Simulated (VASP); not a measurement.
# Band gap of CrAgSe2 at several levels of theory

Aim: the gap of CrAgSe2 on one structure at many levels of theory. The starting structure is a measured crystal structure from the Crystallography Open Database. The atoms were first relaxed with LDA+U (Ag d 5 eV, Cr d 3.7 eV) in that cell, in a run that isn't shown, and the relaxed structure is the one below. Meshes and data sets differ where the inputs say so.

Program: VASP 6.6.1. Level of theory: Kohn-Sham DFT with plane waves and PAW; LDA, PBE, r2SCAN, TB-mBJ, LDA+U (Ag d 5 eV, Cr d 3.7 eV), r2SCAN+U (Ag d 2.5 eV, Cr d 1.9 eV) and HSE06. Results are calculated unless marked as measured.

**1. The structure**

It takes space group R3m (No. 160, trigonal). The conventional cell has a = 3.681 Å, b = 3.681 Å, c = 21.210 Å, α = 90.00°, β = 90.00°, γ = 120.00°. Nearest to Ag lie 4 Se at 2.53 to 2.73 Å. Nearest to Se lie 3 Cr at 2.58 Å and 3 Ag at 2.73 Å. Nearest to Se lie 3 Cr at 2.52 to 2.53 Å and 1 Ag at 2.53 Å. Nearest to Cr lie 6 Se at 2.52 to 2.58 Å. Farther neighbours and most contacts between anions are not listed. That group holds within 0.01 Å; judged at 0.001 Å it is Cm (No. 8).

**2. Bands with LDA**

LDA, the lowest rung, knows the local density alone.

INCAR reads:

```
SYSTEM = CrAgSe2
PREC = Accurate
ENCUT = 350
EDIFF = 1E-06
NELM = 100
ISMEAR = 0
SIGMA = 0.03
LREAL = .FALSE.
ALGO = Normal
GGA = CA
NBANDS = 59
ISPIN = 2
MAGMOM = 0 0 0 0 0 0 3 -3
LASPH = .TRUE.
LMAXMIX = 4
LORBIT = 11
LWAVE = .FALSE.
LCHARG = .FALSE.
KPAR = 8
```

POSCAR reads:

```
CrAgSe2
1.0
    1.8404500000      1.0625843029      7.0700000000
   -1.8404500000      1.0625843029      7.0700000000
    0.0000000000     -4.2503372118     14.1400000000
Ag Se Cr
2 4 2
Direct
    0.8497184394      0.8497184394      0.4251139231
    0.8497184394      0.8497184394      0.9251139231
    0.2645485315      0.2645485315      0.1314033836
    0.2645485315      0.2645485315      0.6314033836
    0.7300168071      0.7300168071      0.3660724392
    0.7300168071      0.7300168071      0.8660724392
    0.9999162220      0.9999162220      0.9995102541
    0.9999162220      0.9999162220      0.4995102541
```

KPOINTS reads:

```
Automatic mesh
0
Gamma
8 8 4
0 0 0
```

KPOINTS_OPT reads:

```
Line mode
8
Line-mode
Reciprocal
  0.00000000   0.00000000   0.00000000 GAMMA
 -0.50000000  -0.50000000   0.00000000 Y

 -0.50000000  -0.50000000   0.00000000 Y
  0.54155949   0.54155949   2.37880476 F

  0.54155949   0.54155949   2.37880476 F
 -0.50000000  -0.50000000  -0.50000000 L

 -0.50000000  -0.50000000  -0.50000000 L
 -0.26129426  -0.73870574  -0.50000000 I

  0.26129426  -0.26129426  -0.50000000 I1
  0.00000000   0.00000000  -0.50000000 Z

  0.00000000   0.00000000  -0.50000000 Z
 -1.54155949  -1.54155949  -3.37880476 F1

 -0.50000000  -0.50000000   0.00000000 Y
 -0.34086284  -0.65913716   0.00000000 X1

  0.34086284  -0.34086284   0.00000000 X
  0.00000000   0.00000000   0.00000000 GAMMA

  0.00000000   0.00000000   0.00000000 GAMMA
  0.00000000  -0.50000000   0.00000000 N

  0.00000000  -0.50000000  -0.50000000 M
  0.00000000   0.00000000   0.00000000 GAMMA
```

PAW data sets: Ag, Se and Cr_pv (LDA family, release 64).

Launch:

```sh
mpirun -np 8 vasp_std
```

Log:

```text
[banner, memory and clock lines left out]
running    8 mpi-ranks, on    1 nodes
 distrk:  each k-point on    1 cores,    8 groups
 distr:  one band on    1 cores,    1 groups

 POSCAR found type information on POSCAR AgSeCr
 POSCAR found :  3 types and       8 ions
|                                                                             |
|           W    W    AA    RRRRR   N    N  II  N    N   GGGG   !!!           |
|           W    W   A  A   R    R  NN   N  II  NN   N  G    G  !!!           |
|           W    W  A    A  R    R  N N  N  II  N N  N  G       !!!           |
|           W WW W  AAAAAA  RRRRR   N  N N  II  N  N N  G  GGG   !            |
|           WW  WW  A    A  R   R   N   NN  II  N   NN  G    G                |
|           W    W  A    A  R    R  N    N  II  N    N   GGGG   !!!           |
|                                                                             |
|     For optimal performance we recommend to set                             |
|       NCORE = 2 up to number-of-cores-per-socket                            |
|     NCORE specifies how many cores store one orbital (NPAR=cpu/NCORE).      |
|     This setting can greatly improve the performance of VASP for DFT.       |
|     The default, NCORE=1 might be grossly inefficient on modern             |
|     multi-core architectures or massively parallel machines. Do your        |
|     Unfortunately you need to use the default for GW and RPA                |
|     calculations (for HF NCORE is supported but not extensively tested      |
|     yet).                                                                   |
|                                                                             |

 LDA part: xc-table for (Slater(with rela. corr.)+CA(PZ))
 , standard interpolation
|                                                                             |
|           W    W    AA    RRRRR   N    N  II  N    N   GGGG   !!!           |
|           W    W   A  A   R    R  NN   N  II  NN   N  G    G  !!!           |
|           W    W  A    A  R    R  N N  N  II  N N  N  G       !!!           |
|           W WW W  AAAAAA  RRRRR   N  N N  II  N  N N  G  GGG   !            |
|           WW  WW  A    A  R   R   N   NN  II  N   NN  G    G                |
|           W    W  A    A  R    R  N    N  II  N    N   GGGG   !!!           |
|                                                                             |
|     Your reciprocal lattice and k-lattice belong to different lattice       |
|     classes:                                                                |
|                                                                             |
|        The reciprocal lattice is base-centered monoclinic,                  |
|        whereas your k-lattice is rhombohedral (trigonal).                   |
|                                                                             |
|     Results are often still useful ...                                      |
|                                                                             |

 POSCAR, INCAR and KPOINTS ok, starting setup
 FFT: planning ... GRIDC
 FFT: planning ... GRID_SOFT
 FFT: planning ... GRID
 WAVECAR not read
 entering main loop
       N       E                     dE             d eps       ncg     rms          rms(c)
DAV:   1     0.473518357753E+03    0.47352E+03   -0.26999E+04 19872   0.838E+02
DAV:   2    -0.190278243741E+02   -0.49255E+03   -0.46430E+03 20038   0.257E+02
DAV:   3    -0.500175506263E+02   -0.30990E+02   -0.30441E+02 21413   0.707E+01
DAV:   4    -0.505247584133E+02   -0.50721E+00   -0.50349E+00 22568   0.888E+00
DAV:   5    -0.505384543076E+02   -0.13696E-01   -0.13640E-01 24878   0.139E+00    0.185E+01
DAV:   6    -0.528041918421E+02   -0.22657E+01   -0.28515E+01 20713   0.361E+01    0.284E+01
DAV:   7    -0.471829446563E+02    0.56212E+01   -0.45364E+01 21512   0.511E+01    0.110E+01
DAV:   8    -0.469561358618E+02    0.22681E+00   -0.15909E+00 21540   0.603E+00    0.569E+00
DAV:   9    -0.468226654778E+02    0.13347E+00   -0.44065E-01 21510   0.450E+00    0.164E+00
DAV:  10    -0.468355783363E+02   -0.12913E-01   -0.53449E-02 21407   0.990E-01    0.723E-01
DAV:  11    -0.468322453536E+02    0.33330E-02   -0.42140E-03 21136   0.498E-01    0.346E-01
DAV:  12    -0.468323469989E+02   -0.10165E-03   -0.17339E-03 21331   0.261E-01    0.102E-01
DAV:  13    -0.468324153279E+02   -0.68329E-04   -0.19445E-04 21662   0.600E-02    0.447E-02
DAV:  14    -0.468324214525E+02   -0.61245E-05   -0.14591E-05 21681   0.200E-02    0.244E-02
DAV:  15    -0.468324226739E+02   -0.12214E-05   -0.21309E-06 16561   0.771E-03    0.775E-03
DAV:  16    -0.468324224122E+02    0.26174E-06   -0.10600E-06 10647   0.698E-03
   1 F= -.46832422E+02 E0= -.46832422E+02  d E =-.107338E-11  mag=    -0.0000
 Start KPOINTS_OPT (optional k-point list driver)
k-point batch [1-78\80]
       N       E                     dE             ncg
DAV:   1     0.776509628136E+04   -0.60074E+05    19992
DAV:   2    -0.302831879444E+05   -0.38048E+05    20014
DAV:   3    -0.326047296521E+05   -0.23215E+04    22161
DAV:   4    -0.326416207582E+05   -0.36891E+02    22535
DAV:   5    -0.326423953159E+05   -0.77456E+00    23984
DAV:   6    -0.326424069431E+05   -0.11627E-01    20464
DAV:   7    -0.326424071287E+05   -0.18551E-03    21410
DAV:   8    -0.326424071344E+05   -0.57592E-05    16606
DAV:   9    -0.326424071349E+05   -0.44204E-06    15809
k-point batch [79-80\80]
       N       E                     dE             ncg
DAV:   1     0.686993878731E+05    0.20934E+02      504
DAV:   2     0.677189298034E+05   -0.98046E+03      513
DAV:   3     0.676571201602E+05   -0.61810E+02      568
DAV:   4     0.676561025394E+05   -0.10176E+01      592
DAV:   5     0.676560802758E+05   -0.22264E-01      616
DAV:   6     0.676560800184E+05   -0.25740E-03      525
DAV:   7     0.676560800127E+05   -0.57451E-05      552
DAV:   8     0.676560800125E+05   -0.21394E-06      445
```

Run time: 5.2 min. Hardware: 8 MPI ranks of Intel Xeon 6975P-C (Granite Rapids), shared host; peak memory 9.6 GiB; 42 min of CPU time.

The logs omit lines about the potential files and the build; timing stands in the text.

OUTCAR, selected parts (step 2):

```text
ion  position               nearest neighbor table
   1  0.850  0.850  0.425-   5 2.53   4 2.73   4 2.73   3 2.73   8 3.18
   2  0.850  0.850  0.925-   6 2.53   3 2.73   3 2.73   4 2.73   7 3.18
   3  0.265  0.265  0.131-   7 2.58   7 2.58   8 2.58   2 2.73   2 2.73   1 2.73
   4  0.265  0.265  0.631-   8 2.58   8 2.58   7 2.58   1 2.73   1 2.73   2 2.73
   5  0.730  0.730  0.366-   8 2.52   8 2.52   1 2.53   7 2.53
   6  0.730  0.730  0.866-   7 2.52   7 2.52   2 2.53   8 2.53
   7  1.000  1.000  1.000-   6 2.52   6 2.52   5 2.53   3 2.58   3 2.58   4 2.58   2 3.18
   8  1.000  1.000  0.500-   5 2.52   5 2.52   6 2.53   4 2.58   4 2.58   3 2.58   1 3.18

  LATTYP: Found a base centered monoclinic cell.
 ALAT       =    14.2988090974
 B/A-ratio  =     0.2574270329
 C/A-ratio  =     0.4458767002
 COS(beta)  =    -0.1486255667

 Subroutine GETGRP returns: Found  2 space group operations
 (whereof  2 operations were pure point group operations)

The static configuration has the point symmetry C_1h.

 Found     78 irreducible k-points:

   k-points           NKPTS =     78   k-points in BZ     NKDIM =     78   number of bands    NBANDS=     59

   dimension x,y,z NGX =    48 NGY =   48 NGZ =   90
   dimension x,y,z NGXF=    96 NGYF=   96 NGZF=  180

   ENCUT  =  350.0 eV  25.72 Ry    5.07 a.u.  11.26 11.26 22.52*2*pi/ulx,y,z

   NELECT =      70.0000    total number of electrons

 k-points in reciprocal lattice and weights: Automatic mesh
   0.00000000  0.00000000  0.00000000       0.004
   0.12500000  0.00000000 -0.00000000       0.016
   0.25000000  0.00000000 -0.00000000       0.016
   0.37500000  0.00000000 -0.00000000       0.016
   0.50000000  0.00000000 -0.00000000       0.008
   0.12500000  0.12500000 -0.00000000       0.008
   0.25000000  0.12500000 -0.00000000       0.016
   0.37500000  0.12500000 -0.00000000       0.016
   0.50000000  0.12500000 -0.00000000       0.016
[...]
-0.37500000  0.37500000  0.50000000       0.008
   0.50000000  0.50000000  0.50000000       0.004

 average (electrostatic) potential at core
       1 -73.8046       2 -73.8046       3 -59.4435       4 -59.4435       5 -59.2218
       6 -59.2218       7 -71.7919       8 -71.7919

 E-fermi :   5.2693

 spin component 1
 k-point     1 :       0.0000    0.0000    0.0000
  band No.  band energies     occupation
    ...
     31       3.9699      1.00000
     32       4.1709      1.00000
     33       4.1737      1.00000
     34       5.1343      1.00000
     35       5.1419      1.00000
     36       5.7508      0.00000
     37       5.9855      0.00000
     38       6.0783      0.00000
     39       6.5114      0.00000
     40       6.8664      0.00000
    ...

 k-point     2 :       0.1250    0.0000   -0.0000
  band No.  band energies     occupation
    ...
     31       4.0011      1.00000
     32       4.0727      1.00000
     33       4.3382      1.00000
     34       4.5297      1.00000
     35       5.0388      1.00000
     36       5.7524      0.00000
     37       6.0377      0.00000
     38       6.2371      0.00000
     39       6.6368      0.00000
     40       6.8521      0.00000
    ...

 k-point     3 :       0.2500    0.0000   -0.0000
  band No.  band energies     occupation
    ...
     31       3.7514      1.00000
     32       4.0178      1.00000
     33       4.2578      1.00000
     34       4.4752      1.00000
     35       4.8391      1.00000
     36       5.5462      0.00000
     37       6.2746      0.00000
     38       6.4247      0.00000
     39       6.5354      0.00000
     40       6.6874      0.00000
    ...

 k-point     4 :       0.3750    0.0000   -0.0000
  band No.  band energies     occupation
    ...
     31       3.4836      1.00000
     32       3.6486      1.00000
     33       4.1181      1.00000
     34       4.3440      1.00000
     35       4.4768      1.00000
     36       5.7648      0.00000
     37       6.1826      0.00000
     38       6.4756      0.00000
     39       6.6344      0.00000
     40       6.7948      0.00000
    ...

 k-point     5 :       0.5000    0.0000   -0.0000
  band No.  band energies     occupation
    ...
     31       3.2878      1.00000
     32       3.7250      1.00000
     33       4.0898      1.00000
     34       4.1357      1.00000
     35       4.2871      1.00000
     36       5.7159      0.00000
     37       6.0552      0.00000
     38       6.6666      0.00000
     39       6.7714      0.00000
     40       6.8228      0.00000
    ...

 k-point     6 :       0.1250    0.1250   -0.0000
  band No.  band energies     occupation
    ...
     31       3.8019      1.00000
     32       4.1299      1.00000
     33       4.1805      1.00000
     34       4.7002      1.00000
     35       5.0114      1.00000
     36       5.6814      0.00000
     37       5.9743      0.00000
     38       6.3084      0.00000
     39       6.5033      0.00000
     40       7.0680      0.00000
    ...

  Total       -5.3161817     -6.4410267     -7.7756573      0.0000000     -0.1742039      0.0000000
  in kB      -51.3360351    -62.1981692    -75.0861117      0.0000000     -1.6822111      0.0000000
  external PRESSURE =     -62.8734387 kB  Pullay stress =       0.0000000 kB

  energy-cutoff  :      350.00
  volume of cell :      165.92
      direct lattice vectors                 reciprocal lattice vectors
     1.840450000  1.062584303  7.070000000     0.271672689  0.156850300  0.047147572
    -1.840450000  1.062584303  7.070000000    -0.271672689  0.156850300  0.047147572
     0.000000000 -4.250337212 14.140000000     0.000000000 -0.156850300  0.023573786

 POSITION                                       TOTAL-FORCE (eV/Angst)
 -----------------------------------------------------------------------------------
      0.00000     -0.00108     18.02613         0.000000     -0.004718     -0.002216
      0.00000     -2.12625     25.09613         0.000000     -0.004718     -0.002216
      0.00000      0.00370      5.59876         0.000000      0.011400      0.393043
      0.00000     -2.12147     12.66876         0.000000      0.011400      0.393043
      0.00000     -0.00452     15.49870         0.000000     -0.016516     -0.374467
      0.00000     -2.12969     22.56870         0.000000     -0.016516     -0.374467
      0.00000     -2.12327     28.27189         0.000000      0.009835     -0.016360
      0.00000      0.00190     21.20189         0.000000      0.009835     -0.016360
 -----------------------------------------------------------------------------------
    total drift:                               -0.000000      0.000207      0.001705

  FREE ENERGIE OF THE ION-ELECTRON SYSTEM (eV)
  ---------------------------------------------------
  free  energy   TOTEN  =       -46.8324224122 eV

  energy  without entropy=      -46.8324224122  energy(sigma->0) =      -46.83242241

 total charge
# of ion       s       p       d       tot
------------------------------------------
    1        0.343   0.241   9.229   9.814
    2        0.343   0.241   9.229   9.814
    3        1.453   2.360   0.046   3.859
    4        1.453   2.360   0.046   3.859
    5        1.449   2.363   0.044   3.856
    6        1.449   2.363   0.044   3.856
    7        0.267   6.236   4.104  10.607
    8        0.267   6.236   4.104  10.607
--------------------------------------------------
tot          7.026  22.401  26.846  56.273

 magnetization (x)
# of ion       s       p       d       tot
------------------------------------------
    1       -0.000  -0.002  -0.003  -0.006
    2        0.000   0.002   0.003   0.006
    3       -0.001  -0.016   0.002  -0.015
    4        0.001   0.016  -0.002   0.015
    5        0.001   0.028  -0.004   0.026
    6       -0.001  -0.028   0.004  -0.026
    7        0.020   0.018   2.742   2.779
    8       -0.020  -0.018  -2.742  -2.779
--------------------------------------------------
tot          0.000   0.000   0.000   0.000

[... 1 further part left out ...]
```

Within 0.02 Å the cell has space group R3m; at a tight tolerance the distortion that goes with the magnetic order makes it Cm. Spin-orbit coupling is off here; it would split degenerate levels. The path was typed for another setting of this lattice: F, F1, X, X1 and Y lie outside the first zone, so these labels don't mark the standard points and true extrema may be missed. At this level the cell is under a tension of 6.3 GPa, so at these settings it is away from equilibrium.

LDA gives a least gap of 0.238 eV, and a least direct gap of 0.467 eV.

(Part 1 of 3 ends here.)

[Lines on the potential files, build, host, timing and source positions are cut from VASP's logs without a mark.]

[Logs are printed without paths, hosts, clocks, repeated set-up lines and the standing remarks that a program may print on its own settings, such as how far it seeks lower states.]

[Hosts, paths, dates, database ids (printed as entryN), source tags and the programs' standing remarks are cut or masked in the printed files.]
